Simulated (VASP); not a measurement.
# LiBe (Pm-3m) in VASP: a series of runs

Runs on LiBe. Level: PBE. Tasks: single point.

All numbers are computed with VASP 6.6.1; they aren't measurements. Logs are shortened: lines on timing, memory, paths and dates and some standing lists are left out, and cuts for length are marked.

## Step 1: The crystal as given

The structure is cubic, space group Pm-3m (No. 221). Conventional cell: a = 2.830 Å, b = 2.830 Å, c = 2.830 Å, α = 90.00°, β = 90.00°, γ = 90.00°. Li (site symmetry m-3m) is surrounded by 8 Be at 2.45 Å. Be (site symmetry m-3m) is surrounded by 8 Li at 2.45 Å.

The cell comes from a database or a generator and needn't be the stable form of this composition.

## Step 2: Single point, PBE

The input, INCAR:

```
SYSTEM = LiBe
PREC = Accurate
ENCUT = 520
EDIFF = 1E-7
ISMEAR = -1
SIGMA = 0.15
LREAL = .False.
LASPH = .True.
NELM = 80
ALGO = Normal
ISIF = 2
LWAVE = .False.
LCHARG = .False.
GGA = PE
NBANDS = 10
```

The input, KPOINTS:

```
Automatic mesh
0
Gamma
  10 10 10
  0 0 0
```

The input, POSCAR:

```
LiBe
1.0
    2.8297704498      0.0000000000      0.0000000000
    0.0000000000      2.8297704498      0.0000000000
    0.0000000000      0.0000000000      2.8297704498
Li Be
1 1
Direct
    0.0000000000      0.0000000000      0.0000000000
    0.5000000000      0.5000000000      0.5000000000
```

Potentials or basis: VASP PAW PBE potentials, release 64 (Li_sv, Be).

The run is started by

```
cat potpaw_PBE.64/Li_sv/POTCAR potpaw_PBE.64/Be/POTCAR > POTCAR
mpirun -np 1 vasp_std > vasp.out
```

OUTCAR:

```text
SYSTEM = LiBe
   PREC = Accurate
   ENCUT = 520
   EDIFF = 1E-7
   ISMEAR = -1
   LREAL = .False.
   LASPH = .True.
   NELM = 80
   ISIF = 2
   GGA = PE

 ion  position               nearest neighbor table
   1  0.000  0.000  0.000-   2 2.45   2 2.45   2 2.45   2 2.45   2 2.45   2 2.45   2 2.45   2 2.45

   2  0.500  0.500  0.500-   1 2.45   1 2.45   1 2.45   1 2.45   1 2.45   1 2.45   1 2.45   1 2.45

  LATTYP: Found a simple cubic cell.
 ALAT       =     2.8297704498

  Lattice vectors:

 A1 = (   2.8297704498,   0.0000000000,   0.0000000000)
 A2 = (   0.0000000000,   2.8297704498,   0.0000000000)
 A3 = (   0.0000000000,   0.0000000000,   2.8297704498)

Analysis of symmetry for initial positions (statically):
=====================================================================
 Subroutine PRICEL returns:
 Original cell was already a primitive cell.

 Routine SETGRP: Setting up the symmetry group for a
 simple cubic supercell.

 Subroutine GETGRP returns: Found 48 space group operations
 (whereof 48 operations were pure point group operations)
 out of a pool of 48 trial point group operations.

The static configuration has the point symmetry O_h .

Analysis of symmetry for dynamics (positions and initial velocities):
=====================================================================
 Subroutine PRICEL returns:
 Original cell was already a primitive cell.

 Routine SETGRP: Setting up the symmetry group for a
 simple cubic supercell.

 Subroutine GETGRP returns: Found 48 space group operations
 (whereof 48 operations were pure point group operations)
 out of a pool of 48 trial point group operations.

The dynamic configuration has the point symmetry O_h .

 Subroutine INISYM returns: Found 48 space group operations
 (whereof 48 operations are pure point group operations),
 and found     1 'primitive' translations

----------------------------------------------------------------------------------------

                                     Primitive cell

  volume of cell :      22.6597

  direct lattice vectors                    reciprocal lattice vectors
     2.829770450  0.000000000  0.000000000     0.353385555  0.000000000  0.000000000
     0.000000000  2.829770450  0.000000000     0.000000000  0.353385555  0.000000000
     0.000000000  0.000000000  2.829770450     0.000000000  0.000000000  0.353385555

  length of vectors
     2.829770450  2.829770450  2.829770450     0.353385555  0.353385555  0.353385555

  position of ions in fractional coordinates (direct lattice)
     0.000000000  0.000000000  0.000000000
     0.500000000  0.500000000  0.500000000

  ion indices of the primitive-cell ions
   primitive index   ion index
                 1           1
                 2           2

----------------------------------------------------------------------------------------

 KPOINTS: Automatic mesh

Automatic generation of k-mesh.
 Grid dimensions read from file:
 generate k-points for:   10   10   10

 Generating k-lattice:

  Cartesian coordinates                     Fractional coordinates (reciprocal lattice)
     0.035338555  0.000000000  0.000000000     0.100000000  0.000000000  0.000000000
     0.000000000  0.035338555  0.000000000     0.000000000  0.100000000  0.000000000
     0.000000000  0.000000000  0.035338555     0.000000000  0.000000000  0.100000000

  Length of vectors
     0.035338555  0.035338555  0.035338555

  Shift w.r.t. Gamma in fractional coordinates (k-lattice)
     0.000000000  0.000000000  0.000000000

 Subroutine IBZKPT returns following result:
 ===========================================

 Found     56 irreducible k-points:

 Following reciprocal coordinates:
            Coordinates               Weight
  0.000000  0.000000  0.000000      1.000000
  0.100000  0.000000  0.000000      6.000000
  0.200000  0.000000  0.000000      6.000000
  0.300000  0.000000  0.000000      6.000000
  0.400000  0.000000  0.000000      6.000000
  0.500000  0.000000  0.000000      3.000000
[... 16 lines left out ...]
  0.200000  0.100000  0.100000     24.000000
  0.300000  0.100000  0.100000     24.000000
 [... further k-points ...]
   k-points           NKPTS =     56   k-points in BZ     NKDIM =     56   number of bands    NBANDS=     10
   number of dos      NEDOS =    301   number of ions     NIONS =      2
   total plane-waves  NPLWV =  13824
   dimension x,y,z NGX =    24 NGY =   24 NGZ =   24
   dimension x,y,z NGXF=    48 NGYF=   48 NGZF=   48
   ions per type =               1   1
   NGX,Y,Z   is equivalent  to a cutoff of  14.10, 14.10, 14.10 a.u.
   NGXF,Y,Z  is equivalent  to a cutoff of  28.20, 28.20, 28.20 a.u.
 SYSTEM =  LiBe
   PREC   = accura    normal or accurate (medium, high low for compatibility)
   ISTART =      0    job   : 0-new  1-cont  2-samecut
   ICHARG =      2    charge: 1-file 2-atom 10-const
   ISPIN  =      1    spin polarized calculation?
   LNONCOLLINEAR =      F non collinear calculations
   LSORBIT =      F    spin-orbit coupling
   LASPH  =      T    aspherical Exc in radial PAW
   ENCUT  =  520.0 eV  38.22 Ry    6.18 a.u.   5.26  5.26  5.26*2*pi/ulx,y,z
   NELM   =     80;   NELMIN=  2; NELMDL= -5     # of ELM steps
   EDIFF  = 0.1E-06   stopping-criterion for ELM
   LREAL  =      F    real-space projection
   EDIFFG = 0.1E-05   stopping-criterion for IOM
   NSW    =      0    number of steps for IOM
   IBRION =     -1    ionic relax: 0-MD 1-quasi-New 2-CG
   NFREE  =      0    steps in history (QN), initial steepest desc. (CG)
   ISIF   =      2    stress and relaxation
   ISYM   =      2    0-nonsym 1-usesym 2-fastsym
   POTIM  = 0.5000    time-step for ionic-motion
   TEBEG  =    0.0;   TEEND  =   0.0 temperature during run
   PSTRESS=    0.0 pullay stress
   NELECT =       5.0000    total number of electrons
   NUPDOWN=      -1.0000    fix difference up-down
   EMIN   =  10.00;   EMAX   =-10.00  energy-range for DOS
   EFERMI =   0.00;   METHOD = LEGACY
   ISMEAR =    -1;   SIGMA  =   0.15  broadening in eV -4-tet -1-fermi 0-gaus
   EFERMI_NEDOS =   21; number of points for ismear=-14 and -15
   IALGO  =     38    algorithm
   IMIX   =      4    mixing-type and parameters
     AMIX     =   0.40;   BMIX     =  1.00
     AMIX_MAG =   1.60;   BMIX_MAG =  1.00
  volume/ion in A,a.u.               =      11.33        76.46
  Fermi-wavevector in a.u.,A,eV,Ry     =   0.989267  1.869444 13.315337  0.978650
  Thomas-Fermi vector in A             =   2.120854
   LORBIT       =      0    0 simple, 1 ext, 2 COOP (PROOUT), +10 PAW based schemes
   GGA     = PE    functional components
   LHFCALC =     F    Hartree Fock is set to
   AEXX    =    0.0000 exact exchange contribution
   IVDW    =     0    specifies the selected vdW correction
   LEPSILON=     F    determine dielectric tensor
   LRPA    =     F    only Hartree local field effects (RPA)
 non-spin polarized calculation
  energy-cutoff  :      520.00
  volume of cell :       22.66
 maximum number of plane-waves:       624
 NGX is ok and might be reduce to    24
   NGX = 11   NGY = 11   NGZ = 11

 number of electron       4.9999999 magnetization

 Free energy of the ion-electron system (eV)
  ---------------------------------------------------
  ext. energy  EPLUGINS =         0.00000000
  ---------------------------------------------------
  free energy    TOTEN  =        -4.97519353 eV

  energy without entropy =       -4.93802822  energy(sigma->0) =       -4.95661087

 E-fermi :   2.8320     XC(G=0):  -9.0931

 val. band max:        2.8058707168   @ k =   0.4000   0.4000   0.2000
 cond. band min:       2.9993552081   @ k =   0.5000   0.4000   0.3000
 fundamental gap:      0.1934844913
 Fermi energy:         2.8320186107

 k-point     1 :       0.0000    0.0000    0.0000
  band No.  band energies     occupation
      1     -41.8882      2.00000
      2      -3.6548      2.00000
      3       8.8967      0.00000
      4       8.8967      0.00000
      5       8.8967      0.00000
      6      13.4084      0.00000
      7      13.4084      0.00000
      8      21.1176      0.00000
      9      22.2586      0.00000
     10      22.2586      0.00000

 k-point     2 :       0.1000    0.0000    0.0000
  band No.  band energies     occupation
      1     -41.8865      2.00000
      2      -3.5271      2.00000
      3       7.5303      0.00000
      4       9.0571      0.00000
      5       9.0571      0.00000
      6      13.5941      0.00000
      7      15.0017      0.00000
      8      21.1299      0.00000
      9      21.6169      0.00000
     10      21.6174      0.00000

 k-point     3 :       0.2000    0.0000    0.0000
  band No.  band energies     occupation
      1     -41.8820      2.00000
      2      -3.1441      2.00000
      3       5.3216      0.00000
      4       9.5285      0.00000
      5       9.5285      0.00000
      6      14.1498      0.00000
      7      17.5333      0.00000
      8      19.9925      0.00000
      9      19.9925      0.00000
     10      21.3742      0.00000

 k-point     4 :       0.3000    0.0000    0.0000
  band No.  band energies     occupation
      1     -41.8764      2.00000
      2      -2.5090      2.00000
      3       3.2528      0.11410
      4      10.2691      0.00000
      5      10.2691      0.00000
      6      15.0704      0.00000
      7      18.0534      0.00000
      8      18.0534      0.00000
      9      18.7164      0.00000
     10      21.1548      0.00000

 k-point     5 :       0.4000    0.0000    0.0000
  band No.  band energies     occupation
      1     -41.8719      2.00000
      2      -1.6559      2.00000
      3       1.5145      1.99969
      4      11.1355      0.00000
      5      11.1355      0.00000
      6      16.3284      0.00000
      7      16.3601      0.00000
      8      16.3601      0.00000
      9      18.7946      0.00000
     10      20.3150      0.00000

 k-point     6 :       0.5000    0.0000    0.0000
  band No.  band energies     occupation
      1     -41.8701      2.00000
      2      -0.9892      2.00000
      3       0.5500      2.00000
      4      11.6219      0.00000
      5      11.6219      0.00000
      6      15.5845      0.00000
      7      15.5845      0.00000
      8      17.4633      0.00000
      9      18.7554      0.00000
     10      18.8055      0.00000
[... 183 lines left out ...]
 k-point    21 :       0.5000    0.5000    0.0000
  band No.  band energies     occupation
      1     -41.8532      2.00000
      2       1.7454      1.99857
      3       1.7454      1.99857
      4       4.0535      0.00058
      5       8.7718      0.00000
      6      13.3349      0.00000
      7      18.5364      0.00000
      8      18.5364      0.00000
      9      18.9240      0.00000
     10      21.8561      0.00000

 k-point    22 :       0.1000    0.1000    0.1000
  band No.  band energies     occupation
      1     -41.8831      2.00000
      2      -3.2708      2.00000
      3       7.3791      0.00000
      4       7.3791      0.00000
      5       9.0957      0.00000
      6      15.9152      0.00000
      7      15.9152      0.00000
      8      20.4023      0.00000
      9      20.9657      0.00000
     10      21.0006      0.00000

 k-point    23 :       0.2000    0.1000    0.1000
  band No.  band energies     occupation
      1     -41.8786      2.00000
      2      -2.8856      2.00000
      3       5.4055      0.00000
      4       7.8790      0.00000
      5       9.4447      0.00000
      6      16.3478      0.00000
      7      18.1588      0.00000
      8      18.9252      0.00000
      9      19.2180      0.00000
     10      20.9336      0.00000

 k-point    24 :       0.3000    0.1000    0.1000
  band No.  band energies     occupation
      1     -41.8730      2.00000
      2      -2.2469      2.00000
      3       3.4190      0.03917
      4       8.6790      0.00000
      5      10.0872      0.00000
      6      16.1068      0.00000
      7      17.3787      0.00000
      8      17.7620      0.00000
      9      19.1831      0.00000
     10      20.8442      0.00000

 [... further k-points ...]
[... 5 lines left out ...]
  --------------------------------------------------------------------------------------
  -------------------------------------------------------------------------------------
  Total       -0.1072190     -0.1072190     -0.1072190      0.0000000      0.0000000     -0.0000000
  in kB       -7.5810353     -7.5810353     -7.5810353      0.0000000      0.0000000     -0.0000000
  external PRESSURE =      -7.5810353 kB  Pullay stress =       0.0000000 kB

 VOLUME and BASIS-vectors are now :
 -----------------------------------------------------------------------------
  energy-cutoff  :      520.00
  volume of cell :       22.66
      direct lattice vectors                 reciprocal lattice vectors
     2.829770450  0.000000000  0.000000000     0.353385555  0.000000000  0.000000000
     0.000000000  2.829770450  0.000000000     0.000000000  0.353385555  0.000000000
     0.000000000  0.000000000  2.829770450     0.000000000  0.000000000  0.353385555

 POSITION                                       TOTAL-FORCE (eV/Angst)
 -----------------------------------------------------------------------------------
      0.00000      0.00000      0.00000         0.000000      0.000000      0.000000
      1.41489      1.41489      1.41489         0.000000      0.000000      0.000000
 -----------------------------------------------------------------------------------
    total drift:                                0.000000      0.000000      0.000000

  FREE ENERGIE OF THE ION-ELECTRON SYSTEM (eV)
  ---------------------------------------------------
  free  energy   TOTEN  =        -4.9751935268 eV

  energy  without entropy=       -4.9380282190  energy(sigma->0) =       -4.95661087
```

It took 9.3 s on 1 thread of AMD EPYC 7R13 (Zen 3), shared host; peak memory 0.11 GiB.

Results:

```yaml
Free_energy: -4.9752 eV
Band_gap_on_the_k_mesh: none (metal or under the smearing width)
```

Levels at points of the mesh, in eV from the Fermi level:
```tsv
k point	band 1	band 2	band 3	band 4	band 5	band 6
(0.00, 0.00, 0.00)	-44.72	-6.49	6.06	6.06	6.06	10.58
(0.50, 0.00, 0.00)	-44.70	-3.82	-2.28	8.79	8.79	12.75
(0.50, 0.50, 0.00)	-44.69	-1.09	-1.09	1.22	5.94	10.50
(0.50, 0.50, 0.50)	-44.67	2.34	2.34	2.34	4.94	4.94
```

Caveat: the cutoff is under 1.25 times the usual one of these potentials, so pressure, stress and relaxed cells hold a basis-set (Pulay) error.

## Step 3: Single point, PBE

This run uses another cell than the first one, of 11.55 Å³/atom, 1.020 times its volume.

The input, INCAR:

```
SYSTEM = LiBe
PREC     = Accurate       ! precision mode
ENCUT    = 520            ! plane-wave cutoff, eV
EDIFF    = 1E-6           ! SCF threshold, eV
ISMEAR   = -1             ! smearing method
SIGMA    = 0.15           ! smearing width, eV
LREAL    = .False.        ! projectors in reciprocal space
LASPH    = .True.         ! aspherical terms in the spheres
NELM     = 60             ! most SCF steps
ALGO     = Normal         ! electronic algorithm
ISIF     = 2              ! what is computed and relaxed
LWAVE    = .False.        ! write WAVECAR
LCHARG   = .True.         ! write CHGCAR
GGA      = PE             ! functional
LELF     = .True.         ! ELF
LVHAR    = .True.       
NBANDS   = 10             ! bands
```

KPOINTS is that of step 2.

The input, POSCAR:

```
LiBe
1.0
    2.8481460975      0.0000000000      0.0000000000
    0.0000000000      2.8481460975      0.0000000000
    0.0000000000      0.0000000000      2.8481460975
Li Be
1 1
Direct
    0.0000000000      0.0000000000      0.0000000000
    0.5000000000      0.5000000000      0.5000000000
```

Potentials or basis: VASP PAW PBE potentials, release 64 (Li_sv, Be).

The run is started by

```
cat potpaw_PBE.64/Li_sv/POTCAR potpaw_PBE.64/Be/POTCAR > POTCAR
mpirun -np 1 vasp_std > vasp.out
```

Run time: 9 s. Hardware: 1 thread of AMD EPYC 7R13 (Zen 3), shared host; peak memory 0.11 GiB.

The run converged. Its results:

```yaml
Free_energy: -4.9722 eV
Band_gap_on_the_k_mesh: none (metal or under the smearing width)
```

Levels at points of the mesh, in eV from the Fermi level:
```
           k point  band 1  band 2  band 3  band 4  band 5  band 6  band 7
(0.00, 0.00, 0.00)  -44.75   -6.45    5.97    5.97    5.97   10.46   10.46
(0.50, 0.00, 0.00)  -44.74   -3.80   -2.27    8.65    8.65   12.60   12.60
(0.50, 0.50, 0.00)  -44.72   -1.07   -1.07    1.15    5.84   10.33   15.49
(0.50, 0.50, 0.50)  -44.71    2.31    2.31    2.31    4.89    4.89    4.89
```

Caveat: the cutoff is under 1.25 times the usual one of these potentials, so pressure, stress and relaxed cells hold a basis-set (Pulay) error.

## Step 4: Single point, PBE

This run uses another cell than the first one, of 11.77 Å³/atom, 1.039 times its volume.

The input, INCAR:

```
PREC     = Accurate       # precision mode
ENCUT    = 520            # plane-wave cutoff, eV
EDIFF    = 1E-7           # SCF threshold, eV
ISMEAR   = -1             # smearing method
SIGMA    = 0.15           # smearing width, eV
LREAL    = False          # projectors in reciprocal space
LASPH    = True           # aspherical terms in the spheres
NELM     = 100            # most SCF steps
ALGO     = Normal         # electronic algorithm
ISIF     = 2              # what is computed and relaxed
LWAVE    = False          # write WAVECAR
LCHARG   = False          # write CHGCAR
GGA      = PE             # functional
NBANDS   = 10             # bands
```

The input, KPOINTS:

```
Automatic mesh
0
Gamma
  10 10 10
```

The input, POSCAR:

```
LiBe
1.0
    2.8662876446      0.0000000000      0.0000000000
    0.0000000000      2.8662876446      0.0000000000
    0.0000000000      0.0000000000      2.8662876446
Li Be
1 1
Direct
    0.0000000000      0.0000000000      0.0000000000
    0.5000000000      0.5000000000      0.5000000000
```

The run is started by

```
cat potpaw_PBE.64/Li_sv/POTCAR potpaw_PBE.64/Be/POTCAR > POTCAR
mpirun -np 1 vasp_std > vasp.out
```

It took 11 s on 1 thread of AMD EPYC 7R13 (Zen 3), shared host; peak memory 0.11 GiB.

The run converged. Its results:

| Item | Value |
| --- | --- |
| Free energy | -4.9670 eV |
| Band gap on the k mesh | none (metal or under the smearing width) |

Levels at points of the mesh, in eV from the Fermi level:
| k point | band 1 | band 2 | band 3 | band 4 | band 5 | band 6 |
| --- | --- | --- | --- | --- | --- | --- |
| (0.00, 0.00, 0.00) | -44.79 | -6.40 | 5.89 | 5.89 | 5.89 | 10.35 |
| (0.50, 0.00, 0.00) | -44.77 | -3.78 | -2.25 | 8.51 | 8.51 | 12.45 |
| (0.50, 0.50, 0.00) | -44.76 | -1.05 | -1.05 | 1.08 | 5.74 | 10.16 |
| (0.50, 0.50, 0.50) | -44.75 | 2.27 | 2.27 | 2.27 | 4.84 | 4.84 |

Caveat: the cutoff is under 1.25 times the usual one of these potentials, so pressure, stress and relaxed cells hold a basis-set (Pulay) error.

## Step 5: Summary

| cell | gap on the mesh (eV) |
| --- | --- |
| Pm-3m, 11.33 Å³/atom | none |
| Pm-3m, 11.55 Å³/atom | none |
| Pm-3m, 11.77 Å³/atom | none |

Alike in all rows: task single point; level PBE; potentials or basis VASP PAW PBE potentials, release 64 (Li_sv, Be); no spin polarisation; k mesh 10 × 10 × 10; cutoff (eV) 520; smearing fermi-dirac 0.15 eV.

Every run on the cell as given and a fine mesh finds a metal.

Caveats: the cutoff is under 1.25 times the usual one of these potentials, so pressure, stress and relaxed cells hold a basis-set (Pulay) error.

Absolute energies hang on the potentials; compare differences alone.
